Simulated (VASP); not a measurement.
# AlIr (Pm-3m) in VASP: single point with PBEsol

Aim: the single point of AlIr with PBEsol.

Everything below comes from runs of VASP 6.6.1. Logs are shortened: lines on timing, memory, paths and dates and some standing lists are left out, and cuts for length are marked.

## (1) The cell of the first run

Symmetry: Pm-3m, No. 221, cubic system. The conventional cell has a = 2.995 Å, b = 2.995 Å, c = 2.995 Å, α = 90.00°, β = 90.00°, γ = 90.00°. Within 3.4 Å of Al (site symmetry m-3m) lie 8 Ir at 2.59 Å and 6 Al at 2.99 Å. Ir (site symmetry m-3m) has 8 Al at 2.59 Å and 6 Ir at 2.99 Å within 3.4 Å.

## (2) Single point, PBEsol

File INCAR:

```
PREC = Accurate
ENCUT = 500
EDIFF = 1E-6
ISMEAR = -1
SIGMA = 0.15
LREAL = F
LASPH = T
NELM = 120
ALGO = Normal
ISIF = 2
LWAVE = F
LCHARG = F
GGA = PS
NBANDS = 20
GGA_COMPAT = F
```

File KPOINTS:

```
Automatic mesh
0
Gamma
  6 6 3
```

File POSCAR:

```
AlIr
1.0
    2.9945500000      0.0000000000      0.0000000000
    0.0000000000      2.9945500000      0.0000000000
    0.0000000000      0.0000000000      5.9891000000
Al Ir
2 2
Direct
    0.0000000000      0.0000000000      0.0000000000
    0.0000000000      0.0000000000      0.5000000000
    0.5000000000      0.5000000000      0.2500000000
    0.5000000000      0.5000000000      0.7500000000
```

Potentials or basis: VASP PAW PBE potentials, release 64 (Al, Ir).

Run with:

```
$ cat potpaw_PBE.64/Al/POTCAR potpaw_PBE.64/Ir/POTCAR > POTCAR
$ mpirun -np 1 vasp_std > vasp.out
```

OUTCAR:

```text
PREC = Accurate
   ENCUT = 500
   EDIFF = 1E-6
   ISMEAR = -1
   LREAL = F
   LASPH = T
   NELM = 120
   ISIF = 2
   GGA = PS

 ion  position               nearest neighbor table
   1  0.000  0.000  0.000-   3 2.59   4 2.59   3 2.59   4 2.59   3 2.59   4 2.59   3 2.59   4 2.59
                             2 2.99   2 2.99
   2  0.000  0.000  0.500-   3 2.59   4 2.59   3 2.59   4 2.59   3 2.59   4 2.59   3 2.59   4 2.59
                             1 2.99   1 2.99
   3  0.500  0.500  0.250-   1 2.59   2 2.59   1 2.59   2 2.59   1 2.59   2 2.59   1 2.59   2 2.59
                             4 2.99   4 2.99
   4  0.500  0.500  0.750-   1 2.59   2 2.59   1 2.59   2 2.59   1 2.59   2 2.59   1 2.59   2 2.59
                             3 2.99   3 2.99

  LATTYP: Found a simple tetragonal cell.
 ALAT       =     2.9945500000
 C/A-ratio  =     2.0000000000

  Lattice vectors:

 A1 = (   2.9945500000,   0.0000000000,   0.0000000000)
 A2 = (   0.0000000000,   2.9945500000,   0.0000000000)
 A3 = (   0.0000000000,   0.0000000000,   5.9891000000)

Analysis of symmetry for initial positions (statically):
=====================================================================
 Subroutine PRICEL returns following result:

  LATTYP: Found a simple cubic cell.
 ALAT       =     2.9945500000

  Lattice vectors:

 A1 = (   2.9945500000,   0.0000000000,   0.0000000000)
 A2 = (   0.0000000000,   2.9945500000,   0.0000000000)
 A3 = (   0.0000000000,   0.0000000000,   2.9945500000)

   2 primitive cells build up your supercell.

 Routine SETGRP: Setting up the symmetry group for a
 simple tetragonal supercell.

 Subroutine GETGRP returns: Found 16 space group operations
 (whereof 16 operations were pure point group operations)
 out of a pool of 16 trial point group operations.

The static configuration has the point symmetry D_4h.

Analysis of symmetry for dynamics (positions and initial velocities):
=====================================================================
 Subroutine PRICEL returns following result:

  LATTYP: Found a simple cubic cell.
 ALAT       =     2.9945500000

  Lattice vectors:

 A1 = (   2.9945500000,   0.0000000000,   0.0000000000)
 A2 = (   0.0000000000,   2.9945500000,   0.0000000000)
 A3 = (   0.0000000000,   0.0000000000,   2.9945500000)

   2 primitive cells build up your supercell.

 Routine SETGRP: Setting up the symmetry group for a
 simple tetragonal supercell.

 Subroutine GETGRP returns: Found 16 space group operations
 (whereof 16 operations were pure point group operations)
 out of a pool of 16 trial point group operations.

The dynamic configuration has the point symmetry D_4h.

 Subroutine INISYM returns: Found 16 space group operations
 (whereof 16 operations are pure point group operations),
 and found     2 'primitive' translations

----------------------------------------------------------------------------------------

                                     Primitive cell

  volume of cell :      26.8531

  direct lattice vectors                    reciprocal lattice vectors
     2.994550000  0.000000000  0.000000000     0.333939991  0.000000000  0.000000000
     0.000000000  2.994550000  0.000000000     0.000000000  0.333939991  0.000000000
     0.000000000  0.000000000  2.994550000     0.000000000  0.000000000  0.333939991

  length of vectors
     2.994550000  2.994550000  2.994550000     0.333939991  0.333939991  0.333939991

  position of ions in fractional coordinates (direct lattice)
     0.000000000  0.000000000  0.000000000
     0.500000000  0.500000000  0.500000000

  ion indices of the primitive-cell ions
   primitive index   ion index
                 1           1
                 2           3

----------------------------------------------------------------------------------------

 KPOINTS: Automatic mesh

Automatic generation of k-mesh.
 Grid dimensions read from file:
 generate k-points for:    6    6    3

 Generating k-lattice:

  Cartesian coordinates                     Fractional coordinates (reciprocal lattice)
     0.055656665  0.000000000  0.000000000     0.166666667  0.000000000  0.000000000
     0.000000000  0.055656665  0.000000000     0.000000000  0.166666667  0.000000000
     0.000000000  0.000000000  0.055656665     0.000000000  0.000000000  0.333333333

  Length of vectors
     0.055656665  0.055656665  0.055656665

  Shift w.r.t. Gamma in fractional coordinates (k-lattice)
     0.000000000  0.000000000  0.000000000

 Subroutine IBZKPT returns following result:
 ===========================================

 Found     20 irreducible k-points:

 Following reciprocal coordinates:
            Coordinates               Weight
  0.000000  0.000000  0.000000      1.000000
  0.166667  0.000000  0.000000      4.000000
  0.333333  0.000000  0.000000      4.000000
  0.500000  0.000000  0.000000      2.000000
  0.166667  0.166667  0.000000      4.000000
  0.333333  0.166667  0.000000      8.000000
[... 12 lines left out ...]
  0.500000  0.333333  0.333333      8.000000
  0.500000  0.500000  0.333333      2.000000
   k-points           NKPTS =     20   k-points in BZ     NKDIM =     20   number of bands    NBANDS=     20
   number of dos      NEDOS =    301   number of ions     NIONS =      4
   total plane-waves  NPLWV =  27648
   dimension x,y,z NGX =    24 NGY =   24 NGZ =   48
   dimension x,y,z NGXF=    48 NGYF=   48 NGZF=   96
   ions per type =               2   2
   NGX,Y,Z   is equivalent  to a cutoff of  13.32, 13.32, 13.32 a.u.
   NGXF,Y,Z  is equivalent  to a cutoff of  26.65, 26.65, 26.65 a.u.
 SYSTEM =  unknown system
   PREC   = accura    normal or accurate (medium, high low for compatibility)
   ISTART =      0    job   : 0-new  1-cont  2-samecut
   ICHARG =      2    charge: 1-file 2-atom 10-const
   ISPIN  =      1    spin polarized calculation?
   LNONCOLLINEAR =      F non collinear calculations
   LSORBIT =      F    spin-orbit coupling
   LASPH  =      T    aspherical Exc in radial PAW
   ENCUT  =  500.0 eV  36.75 Ry    6.06 a.u.   5.46  5.46 10.92*2*pi/ulx,y,z
   NELM   =    120;   NELMIN=  2; NELMDL= -5     # of ELM steps
   EDIFF  = 0.1E-05   stopping-criterion for ELM
   LREAL  =      F    real-space projection
   EDIFFG = 0.1E-04   stopping-criterion for IOM
   NSW    =      0    number of steps for IOM
   IBRION =     -1    ionic relax: 0-MD 1-quasi-New 2-CG
   NFREE  =      0    steps in history (QN), initial steepest desc. (CG)
   ISIF   =      2    stress and relaxation
   ISYM   =      2    0-nonsym 1-usesym 2-fastsym
   POTIM  = 0.5000    time-step for ionic-motion
   TEBEG  =    0.0;   TEEND  =   0.0 temperature during run
   PSTRESS=    0.0 pullay stress
   NELECT =      24.0000    total number of electrons
   NUPDOWN=      -1.0000    fix difference up-down
   EMIN   =  10.00;   EMAX   =-10.00  energy-range for DOS
   EFERMI =   0.00;   METHOD = LEGACY
   ISMEAR =    -1;   SIGMA  =   0.15  broadening in eV -4-tet -1-fermi 0-gaus
   EFERMI_NEDOS =   21; number of points for ismear=-14 and -15
   IALGO  =     38    algorithm
   IMIX   =      4    mixing-type and parameters
     AMIX     =   0.40;   BMIX     =  1.00
     AMIX_MAG =   1.60;   BMIX_MAG =  1.00
  volume/ion in A,a.u.               =      13.43        90.61
  Fermi-wavevector in a.u.,A,eV,Ry     =   1.251614  2.365207 21.314031  1.566537
  Thomas-Fermi vector in A             =   2.385553
   LORBIT       =      0    0 simple, 1 ext, 2 COOP (PROOUT), +10 PAW based schemes
   GGA     = PS    functional components
   LHFCALC =     F    Hartree Fock is set to
   AEXX    =    0.0000 exact exchange contribution
   IVDW    =     0    specifies the selected vdW correction
   LEPSILON=     F    determine dielectric tensor
   LRPA    =     F    only Hartree local field effects (RPA)
 non-spin polarized calculation
  energy-cutoff  :      500.00
  volume of cell :       53.71
 maximum number of plane-waves:      1384
 NGX is ok and might be reduce to    24
   NGX = 11   NGY = 11   NGZ = 21

 number of electron      24.0000000 magnetization

 Free energy of the ion-electron system (eV)
  ---------------------------------------------------
  ext. energy  EPLUGINS =         0.00000000
  ---------------------------------------------------
  free energy    TOTEN  =       -31.56022746 eV

  energy without entropy =      -31.43376374  energy(sigma->0) =      -31.49699560

 E-fermi :  10.7550     XC(G=0): -12.7271

 val. band max:       10.6277274901   @ k =   0.5000   0.5000   0.0000
 cond. band min:      10.8803775715   @ k =   0.5000   0.3333   0.0000
 fundamental gap:      0.2526500814
 Fermi energy:        10.7550159944

 k-point     1 :       0.0000    0.0000    0.0000
  band No.  band energies     occupation
      1      -1.5515      2.00000
      2       2.0820      2.00000
      3       3.4386      2.00000
      4       4.9029      2.00000
      5       4.9029      2.00000
      6       5.6916      2.00000
[... 12 lines left out ...]
     19      19.8834      0.00000
     20      20.6303      0.00000

 k-point     2 :       0.1667    0.0000    0.0000
  band No.  band energies     occupation
      1      -1.0001      2.00000
      2       2.6892      2.00000
      3       3.2548      2.00000
      4       5.0731      2.00000
      5       5.0800      2.00000
      6       6.0069      2.00000
[... 12 lines left out ...]
     19      19.4121      0.00000
     20      20.5617      0.00000

 k-point     3 :       0.3333    0.0000    0.0000
  band No.  band energies     occupation
      1       0.5035      2.00000
      2       2.8574      2.00000
      3       4.1201      2.00000
      4       4.7377      2.00000
      5       5.4720      2.00000
      6       6.8281      2.00000
[... 12 lines left out ...]
     19      18.1822      0.00000
     20      20.3972      0.00000

 k-point     4 :       0.5000    0.0000    0.0000
  band No.  band energies     occupation
      1       2.0820      2.00000
      2       2.6539      2.00000
      3       3.4386      2.00000
      4       5.0025      2.00000
      5       5.6916      2.00000
      6       7.0415      2.00000
[... 337 lines left out ...]
 k-point    19 :       0.5000    0.3333    0.3333
  band No.  band energies     occupation
      1       3.0827      2.00000
      2       3.5195      2.00000
      3       4.5725      2.00000
      4       4.6231      2.00000
      5       4.6603      2.00000
      6       5.6353      2.00000
[... 12 lines left out ...]
     19      17.6904      0.00000
     20      18.1861      0.00000

 k-point    20 :       0.5000    0.5000    0.3333
  band No.  band energies     occupation
      1       2.9293      2.00000
      2       3.5821      2.00000
      3       4.4216      2.00000
      4       4.4216      2.00000
      5       5.6561      2.00000
      6       5.6561      2.00000
[... 12 lines left out ...]
     19      18.4456      0.00000
     20      18.8549      0.00000

------------------------ aborting loop because EDIFF is reached ----------------------------------------

  FORCE on cell =-STRESS in cart. coord.  units (eV):
  Direction    XX          YY          ZZ          XY          YZ          ZX
  --------------------------------------------------------------------------------------
  -------------------------------------------------------------------------------------
  Total        0.0860569      0.0860569      0.0860793      0.0000000     -0.0000000     -0.0000000
  in kB        2.5672700      2.5672700      2.5679388      0.0000000     -0.0000000     -0.0000000
  external PRESSURE =       2.5674929 kB  Pullay stress =       0.0000000 kB

 VOLUME and BASIS-vectors are now :
 -----------------------------------------------------------------------------
  energy-cutoff  :      500.00
  volume of cell :       53.71
      direct lattice vectors                 reciprocal lattice vectors
     2.994550000  0.000000000  0.000000000     0.333939991  0.000000000  0.000000000
     0.000000000  2.994550000  0.000000000     0.000000000  0.333939991  0.000000000
     0.000000000  0.000000000  5.989100000     0.000000000  0.000000000  0.166969995

 POSITION                                       TOTAL-FORCE (eV/Angst)
 -----------------------------------------------------------------------------------
      0.00000      0.00000      0.00000         0.000000     -0.000000      0.000000
      0.00000      0.00000      2.99455         0.000000     -0.000000     -0.000000
      1.49727      1.49727      1.49727         0.000000      0.000000      0.000000
      1.49727      1.49727      4.49182         0.000000      0.000000      0.000000
 -----------------------------------------------------------------------------------
    total drift:                                0.000000     -0.000000     -0.000000

  FREE ENERGIE OF THE ION-ELECTRON SYSTEM (eV)
  ---------------------------------------------------
  free  energy   TOTEN  =       -31.5602274552 eV

  energy  without entropy=      -31.4337637403  energy(sigma->0) =      -31.49699560
```

Wall time 14 s (1 thread of Intel Xeon Platinum 8259CL at 2.50GHz (Skylake/Cascade Lake), shared host); peak memory 0.18 GiB.

What came out:

```yaml
Free_energy: -31.5602 eV
Pressure: 0.3 GPa
Band_gap_on_the_k_mesh: zero (bands 12 and 13 overlap by 0.36 eV)
```

Caveat: the PAW data sets were made with another functional, which shifts forces and pressure a little; spin-orbit coupling is left out, which moves the levels of the heavy elements.
